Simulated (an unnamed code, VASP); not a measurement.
# Ga14Ge17O55 (amorphous 29Ga2O3-71GeO2 (mol %)) in two plane-wave programs

One calculation is typed for both programs; each brings its own data sets. How far apart do they land? The cell is taken from a series of runs on this material, whose earlier steps may have relaxed, scaled, displaced or heated it; both programs get it as it stands.

Method: plane waves, with VASP 6.6.1 beside it; r2SCAN, in the unnamed code.

### 1. Set-up

The cell holds 86 atoms: 14 Ga, 17 Ge and 55 O. Its edges and angles: a = 10.359 Å, b = 10.359 Å, c = 10.359 Å, α = 90.0°, β = 90.0°, γ = 90.0°. As first built, before any earlier steps moved the atoms or strained the cell (in the runner's words): 86 atoms (14 Fe, 17 Ge, 55 O) placed at random at 4.41 g/cm^3, melted at 5000 K for 10 ps at fixed volume with the Morse and Coulomb pair potential with partial charges (Pedone, Malavasi, Menziani, Cormack and Segre, J. Phys. Chem. B 110, 11780 (2006)). Quenched from 5000 K to 300 K at 100 K/ps and fixed volume, held 5 ps, then minimised at fixed cell. Then Fe was replaced by Ga and the cell scaled by 1.006 (the potential has no terms for the new elements, so the cell is a start for a DFT relaxation).

### 2. The unnamed code: single point, r2SCAN

The unnamed code runs on its PAW soft_1 files.

With cell and atoms fixed, the geometry can't cause a difference; cores, projectors, grids and the points listed under the comparison can.

Input file input.yaml:

```yaml
crystal:
  lattice:
    - [10.35908, 0.0, 0.0]
    - [0.0, 10.35908, 0.0]
    - [0.0, 0.0, 10.35908]
  atoms:
    - { symbol: Ga, position: [0.21928, 0.44613, 0.78366] }
    - { symbol: Ga, position: [0.57541, 0.00586, 0.90982] }
    - { symbol: Ga, position: [0.27487, 0.51559, 0.44184] }
    - { symbol: Ga, position: [0.19606, 0.49704, 0.10774] }
    - { symbol: Ga, position: [0.89331, 0.39545, 0.25234] }
    - { symbol: Ga, position: [0.63789, 0.76675, 0.10173] }
    - { symbol: Ga, position: [0.94109, 0.62176, 0.43948] }
    - { symbol: Ga, position: [0.43841, 0.71408, 0.88573] }
    - { symbol: Ga, position: [0.97679, 0.34816, 0.57909] }
    - { symbol: Ga, position: [0.64686, 0.4772, 0.9025] }
    - { symbol: Ga, position: [0.57154, 0.67253, 0.42115] }
    - { symbol: Ga, position: [0.47374, 0.52902, 0.13511] }
    - { symbol: Ga, position: [0.75258, 0.61043, 0.65478] }
    - { symbol: Ga, position: [0.45944, 0.22332, 0.75009] }
    - { symbol: Ge, position: [0.79119, 0.85739, 0.38933] }
    - { symbol: Ge, position: [0.15279, 0.0401, 0.9932] }
    - { symbol: Ge, position: [0.65275, 0.25906, 0.18019] }
    - { symbol: Ge, position: [0.38802, 0.19622, 0.46526] }
    - { symbol: Ge, position: [0.36996, 0.25366, 0.02344] }
    - { symbol: Ge, position: [0.92681, 0.68047, 0.12195] }
    - { symbol: Ge, position: [0.86787, 0.17788, 0.99853] }
    - { symbol: Ge, position: [0.23857, 0.77138, 0.15632] }
    - { symbol: Ge, position: [0.11777, 0.23789, 0.3046] }
    - { symbol: Ge, position: [0.53415, 0.98966, 0.27835] }
    - { symbol: Ge, position: [0.85089, 0.85188, 0.85496] }
    - { symbol: Ge, position: [0.11805, 0.91933, 0.40076] }
    - { symbol: Ge, position: [0.68773, 0.3579, 0.49475] }
    - { symbol: Ge, position: [0.76129, 0.08015, 0.64207] }
    - { symbol: Ge, position: [0.18306, 0.08317, 0.6724] }
    - { symbol: Ge, position: [0.94919, 0.46738, 0.87478] }
    - { symbol: Ge, position: [0.46076, 0.53783, 0.6578] }
    - { symbol: O, position: [0.90067, 0.57441, 0.26521] }
    - { symbol: O, position: [0.80302, 0.79539, 0.20907] }
    - { symbol: O, position: [0.15328, 0.9643, 0.55586] }
    - { symbol: O, position: [0.03656, 0.45963, 0.71981] }
    - { symbol: O, position: [0.41922, 0.05954, 0.37377] }
    - { symbol: O, position: [0.78682, 0.98501, 0.50445] }
    - { symbol: O, position: [0.93757, 0.78853, 0.98515] }
    - { symbol: O, position: [0.51684, 0.90695, 0.1357] }
    - { symbol: O, position: [0.92215, 0.30177, 0.90356] }
    - { symbol: O, position: [0.71549, 0.12297, 0.97698] }
    - { symbol: O, position: [0.53307, 0.39908, 0.76996] }
    - { symbol: O, position: [0.99046, 0.07137, 0.01929] }
    - { symbol: O, position: [0.53651, 0.2649, 0.49751] }
    - { symbol: O, position: [0.84696, 0.99943, 0.76633] }
    - { symbol: O, position: [0.25956, 0.27459, 0.38931] }
    - { symbol: O, position: [0.44804, 0.88564, 0.85757] }
    - { symbol: O, position: [0.10099, 0.54782, 0.46159] }
    - { symbol: O, position: [0.28923, 0.28907, 0.84018] }
    - { symbol: O, position: [0.57565, 0.62583, 0.98881] }
    - { symbol: O, position: [0.34399, 0.68228, 0.06502] }
    - { symbol: O, position: [0.169, 0.03465, 0.82856] }
    - { symbol: O, position: [0.20399, 0.90464, 0.06887] }
    - { symbol: O, position: [0.98419, 0.29701, 0.39186] }
    - { symbol: O, position: [0.84146, 0.47423, 0.52202] }
    - { symbol: O, position: [0.7021, 0.85538, 0.93728] }
    - { symbol: O, position: [0.57716, 0.63255, 0.24476] }
    - { symbol: O, position: [0.57873, 0.64845, 0.72587] }
    - { symbol: O, position: [0.11017, 0.49384, 0.94198] }
    - { symbol: O, position: [0.32163, 0.52627, 0.26654] }
    - { symbol: O, position: [0.35789, 0.42014, 0.0382] }
    - { symbol: O, position: [0.23474, 0.16628, 0.07128] }
    - { symbol: O, position: [0.10017, 0.66941, 0.15207] }
    - { symbol: O, position: [0.33331, 0.42661, 0.60171] }
    - { symbol: O, position: [0.87668, 0.5486, 0.01985] }
    - { symbol: O, position: [0.8363, 0.25831, 0.14443] }
    - { symbol: O, position: [0.10202, 0.07001, 0.32085] }
    - { symbol: O, position: [0.47566, 0.24485, 0.1692] }
    - { symbol: O, position: [0.85802, 0.73875, 0.73411] }
    - { symbol: O, position: [0.7024, 0.35651, 0.32405] }
    - { symbol: O, position: [0.60263, 0.50052, 0.53737] }
    - { symbol: O, position: [0.60942, 0.09309, 0.7141] }
    - { symbol: O, position: [0.61113, 0.86514, 0.36598] }
    - { symbol: O, position: [0.63378, 0.38893, 0.06436] }
    - { symbol: O, position: [0.07749, 0.20518, 0.63423] }
    - { symbol: O, position: [0.79288, 0.48984, 0.79443] }
    - { symbol: O, position: [0.09354, 0.36443, 0.19313] }
    - { symbol: O, position: [0.65637, 0.10066, 0.25131] }
    - { symbol: O, position: [0.41158, 0.64038, 0.51248] }
    - { symbol: O, position: [0.33614, 0.1439, 0.61885] }
    - { symbol: O, position: [0.76209, 0.71005, 0.47741] }
    - { symbol: O, position: [0.9712, 0.82917, 0.39796] }
    - { symbol: O, position: [0.22831, 0.82553, 0.31456] }
    - { symbol: O, position: [0.7817, 0.24251, 0.5886] }
    - { symbol: O, position: [0.46556, 0.15642, 0.92846] }
    - { symbol: O, position: [0.34576, 0.58772, 0.78455] }
kpoints:
  mp_grid: { grid: [1, 1, 1] }
hamiltonian:
  xc: r2scan
  pseudopotentials: { kind: paw, paw: { folder: soft_1 } }
scf:
  occupations: { method: fermi_dirac, width: 0.05 }
output:
  forces: true
```

Launch:

```sh
$ dft run input.yaml --threads 4 --pin off --max-ram 8192MiB --backend cpu --events-out ev --progress --plain --runs-dir out
```

Numbers of over 12 decimals in the logs are rounded to 6 here.

Output:

```text
Engine: dft, x86_64-unknown-linux-gnu
Pseudopotentials: kind: paw
Pseudopotential: Ga, paw, valence charge 13, recommended cutoff 500 eV (meta_gga), soft_1/Ga.paw
Pseudopotential: Ge, paw, valence charge 14, recommended cutoff 500 eV (meta_gga), soft_1/Ge.paw
Pseudopotential: O, paw, valence charge 6, recommended cutoff 500 eV (meta_gga), soft_1/O.paw
Functional definition: r2SCAN
  parameter k0 = 0.174
  parameter k1 = 0.065
  parameter a1 = 4.9479
  exchange = r2scan_x(k0 = k0, k1 = k1, a1 = a1)
  correlation = r2scan_c
Crystal: 86 atoms, lattice volume = 1111.638 Å³
Basis set: ecut = 500 eV, 28257 PW (Γ), exchange–correlation on 320×320×320 points (64 copies of the dense FFT grid, shifted against one another)
Bands: 461, of which v1, the nominal top of the filled ones, is band 375 counted from 1 (374 counted from 0)
Symmetry: 1 space group operations
Space group: P1 (ITA 1), of the structure as read, at distance tolerance 1.0e-4 Å
k-points: 1
Non-local potential: Ga, projectors of the file, l = 0: 2, l = 1: 2, l = 2: 3, l = 3: 1
Non-local potential: Ge, projectors of the file, l = 0: 2, l = 1: 2, l = 2: 3, l = 3: 1
Non-local potential: O, projectors of the file, l = 0: 2, l = 1: 2, l = 2: 1
PAW form: soft (Blöchl's): semilocal exchange-correlation on the pseudo side does not see the compensation charge
PAW frozen core: Ga, regenerated for the run's functional (the file was generated under x = pbe(κ = 0.804, μ = 0.219515), c = pbe(β = 0.066725))
PAW frozen core: Ge, regenerated for the run's functional (the file was generated under x = pbe(κ = 0.804, μ = 0.219515), c = pbe(β = 0.066725))
PAW frozen core: O, regenerated for the run's functional (the file was generated under x = pbe(κ = 0.804, μ = 0.219515), c = pbe(β = 0.066725))
PAW one-centre angular grid: Ga, 590 points (default); XC on 160 Gauss nodes
PAW one-centre angular grid: Ge, 590 points (default); XC on 160 Gauss nodes
PAW one-centre angular grid: O, 302 points (default); XC on 160 Gauss nodes
Initial density: superposition of atomic densities (chi_scale 0.1, normalization cell, long waves kept (reshape's long-wave potential 0.70 eV rms))
Initial wavefunctions: pseudopotential atomic-orbital guess
Functional: x = r2scan, c = r2scan; τ floored in thin density (d = 2e-4 eV/Å³)
SCF iter   1: F=—  HF=-157506.879574 eV  |F-HF|=—  |Δ(HF+E_count)|=         —  Δρ=1.13e-1  dr2=8.86e1  dr2_τ=7.38e0  ethr=3.10e-3  ⟨swp⟩=5.0  Hψ=1756  notcnv=0  defer=42
preconditioner: auto → Resta (q_TF=auto, 2.555 Å⁻¹)  ε∞=3.0  [insulator: Δε(μ)=1.866 eV  Ē_g=21.323 eV  σ=0.050 eV  W_gap=1.00  n_scr=304 (ndim 8)  ℏωp=30.5 eV  f_vac=0.101  D(μ)=0.00/eV (n_scr^D=0)  ε∞_Penn≈3.0]
SCF iter   2: F=—  HF=-157487.415883 eV  |F-HF|=—  |Δ(HF+E_count)|=    1.95e1  Δρ=5.14e-2  dr2=1.55e1  dr2_τ=1.03e0  ethr=3.10e-3  ⟨swp⟩=2.0  Hψ=825  notcnv=0  defer=81
SCF iter   3: F=—  HF=-157485.622707 eV  |F-HF|=—  |Δ(HF+E_count)|=    1.79e0  Δρ=1.58e-2  dr2=2.36e0  dr2_τ=1.78e-1  ethr=2.06e-3  ⟨swp⟩=4.0  Hψ=706  notcnv=0  defer=54
automatic band count: iteration 3 solves 434 bands in place of 461: the levels show a gap, and the empty bands left out lie too high to hold charge; the band table lists the bands solved (type scf.n_extra_bands for more)
SCF iter   4: F=—  HF=-157485.366854 eV  |F-HF|=—  |Δ(HF+E_count)|=   2.56e-1  Δρ=4.67e-3  dr2=1.73e-1  dr2_τ=1.57e-2  ethr=3.14e-4  ⟨swp⟩=3.0  Hψ=758  notcnv=0  defer=53
SCF iter   5: F=—  HF=-157485.438300 eV  |F-HF|=—  |Δ(HF+E_count)|=   7.14e-2  Δρ=2.73e-3  dr2=6.52e-2  dr2_τ=6.75e-3  ethr=2.31e-5  ⟨swp⟩=3.0  Hψ=761  notcnv=0  defer=53
SCF iter   6: F=—  HF=-157485.443575 eV  |F-HF|=—  |Δ(HF+E_count)|=   5.27e-3  Δρ=6.42e-4  dr2=4.70e-3  dr2_τ=4.14e-4  ethr=8.69e-6  ⟨swp⟩=2.0  Hψ=667  notcnv=0  defer=53
SCF iter   7: F=—  HF=-157485.443633 eV  |F-HF|=—  |Δ(HF+E_count)|=   5.83e-5  Δρ=2.29e-4  dr2=7.21e-4  dr2_τ=4.17e-5  ethr=6.27e-7  ⟨swp⟩=2.0  Hψ=756  notcnv=0  defer=53
SCF iter   8: F=—  HF=-157485.444563 eV  |F-HF|=—  |Δ(HF+E_count)|=   9.30e-4  Δρ=1.12e-4  dr2=1.77e-4  dr2_τ=1.02e-5  ethr=9.62e-8  ⟨swp⟩=2.0  Hψ=744  notcnv=0  defer=53
SCF iter   9: F=—  HF=-157485.444771 eV  |F-HF|=—  |Δ(HF+E_count)|=   2.08e-4  Δρ=9.51e-5  dr2=9.03e-5  dr2_τ=8.58e-6  ethr=2.36e-8  ⟨swp⟩=2.0  Hψ=756  notcnv=0  defer=53
SCF iter  10: F=—  HF=-157485.443082 eV  |F-HF|=—  |Δ(HF+E_count)|=   1.69e-3  Δρ=1.78e-5  dr2=5.43e-6  dr2_τ=2.37e-7  ethr=1.20e-8  ⟨swp⟩=2.0  Hψ=756  notcnv=0  defer=53
SCF iter  11: F=—  HF=-157485.443095 eV  |F-HF|=—  |Δ(HF+E_count)|=   1.30e-5  Δρ=1.40e-5  dr2=2.21e-6  dr2_τ=1.47e-7  ethr=7.24e-10  ⟨swp⟩=2.0  Hψ=643  notcnv=0  defer=53
SCF iter  12: F=—  HF=-157485.443097 eV  |F-HF|=—  |Δ(HF+E_count)|=   2.58e-6  Δρ=7.73e-6  dr2=6.16e-7  dr2_τ=5.74e-8  ethr=2.94e-10  ⟨swp⟩=2.0  Hψ=706  notcnv=0  defer=53
SCF iter  13: F=-157485.443098 eV  HF=-157485.443098 eV  |F-HF|=6.35e-8  |Δ(HF+E_count)|=   2.70e-7  Δρ=1.96e-6  dr2=4.99e-8  dr2_τ=3.48e-9  ethr=1.33e-11  ⟨swp⟩=3.0  Hψ=1556  notcnv=0
SCF 1 converged in 13 iterations: F = -157485.443098 eV  dr2 = 4.99e-8
  greatest PAW one-centre occupation: 0.999 electrons in one spin orbital (limit 2), on the Ge atom at site 30 (counted from 0), in its partial waves of l = 2
SCF converged after 13 iterations
Free energy (F): -157485.443098 eV
Harris-Foulkes:  -157485.443098 eV  (|F-HF|=6.35e-8)
Internal energy: -157485.443091 eV  (E = F + TS)
E sigma→0 (E₀):  -157485.443094 eV
Entropy (-TS):   -0.000006 eV (-0.000 meV/atom)
Fermi energy:    6.162873 eV
--- Per-component energies (eV) ---
  E_band       = -5458.487382
  E_kinetic    = 12433.369676
  E_local      = -93114.736752  (includes V_loc(G=0)·N_el)
  E_nonlocal   = 5540.340396
  E_hartree    = 45395.057998
  E_xc         = -5748.773671
  E_vxc        = -7488.142606  (∫ρ·V_xc dr)
  E_paw        = -71922.857896  (= ΣΔE_a)
  E_vpaw       = -14082.294311  (= ΣTr[D̂ρ^β])
  E_aug_tail   = 0.015304  (compensation charges beyond the density's cutoff)
  E_vtau       = 462.859750  (kinetic-family band-sum trace: ∫τ·v_τ [+ j·A + Jᵃ·Aᵃ] dr)
  E_ewald      = -50038.500539
  E_core_change = -29.357608  (= ΣΔE_core)
  E_smearing   = -0.000006  (= −TS)
  E_closure    = 0.000000  (closes the sum)
  Σ components = -157485.443098   (vs F -157485.443098, Δ=0.00e0)
--- Forces (eV/Å), atoms counted from 1 ---
  atom   1  Ga     0.09435565    -0.34620237     0.60005965
  atom   2  Ga     0.70952707    -0.53398659    -0.24599903
  atom   3  Ga     0.42045738     0.58773474     0.05440751
  atom   4  Ga    -0.13059317    -0.65934436     0.31954934
  atom   5  Ga     0.57107786    -0.81356230    -0.03150301
  atom   6  Ga     0.28318415     0.90010825     0.51186408
  atom   7  Ga     0.76617297    -0.65742441    -0.91195285
  atom   8  Ga     0.20268306     0.43899469    -0.68837435
  atom   9  Ga     0.62802788    -0.62363955     0.03287034
  atom  10  Ga     0.00971560    -0.88937842    -0.19413673
  atom  11  Ga    -0.85624658    -0.43821629    -0.64125353
  atom  12  Ga    -0.13268635    -0.16515482     0.77050832
  atom  13  Ga    -0.59059344     0.76101531     1.80331771
  atom  14  Ga     0.09319183     1.01913205     1.26005518
  atom  15  Ge    -0.41843239     0.89768138    -0.01173672
  atom  16  Ge    -0.03091466     1.18164193     0.30834126
  atom  17  Ge    -1.56544412    -1.19597690    -0.81493519
  atom  18  Ge     0.94167968     0.05575433    -1.34922356
  atom  19  Ge     0.56155531    -0.31645903     0.39032043
  atom  20  Ge    -0.37346315     0.21879363    -1.35914208
  atom  21  Ge    -0.31899839     0.59045595    -1.02212954
  atom  22  Ge    -0.87386044     0.57733788    -0.11005660
  atom  23  Ge     0.46662179    -0.63823468     0.58634405
  atom  24  Ge     0.97515412     1.57560041    -0.47809943
[...]
atom  79  O      0.64582163     0.48465495    -0.89759779
  atom  80  O      1.32362226    -0.14135088     1.25491228
  atom  81  O      0.05198147    -1.06896164    -0.02538692
  atom  82  O     -0.34041426    -0.94065630     0.10667420
  atom  83  O      0.72956627    -0.05580474     1.17777485
  atom  84  O      1.31309731     1.09746594    -0.12089464
  atom  85  O      1.39591157    -1.37765503    -2.39155778
  atom  86  O     -0.44001735     0.70569425     0.86083200
  max |Σ_I F_I| component: 9.32e-5 eV/Å
```

It took 52 s on 4 threads of AMD EPYC 7R43 (Zen 3), shared host; peak memory 3.4 GiB.

Reading the cycles: dr2 is the Hartree energy of the density residual (eV), the measure of convergence; HF is the Harris–Foulkes estimate of the energy, which meets the free energy F at convergence.

(Part 1 of 2 ends here.)

[Lines on the potential files, build, host, timing and source positions are cut from VASP's logs without a mark.]

[Logs are printed without paths, hosts, clocks, repeated set-up lines and the standing remarks that a program may print on its own settings, such as how far it seeks lower states.]

[Hosts, paths, dates, database ids (printed as entryN), source tags and the programs' standing remarks are cut or masked in the printed files.]

[VASP runs that did not converge can be left out without a line of their own.]
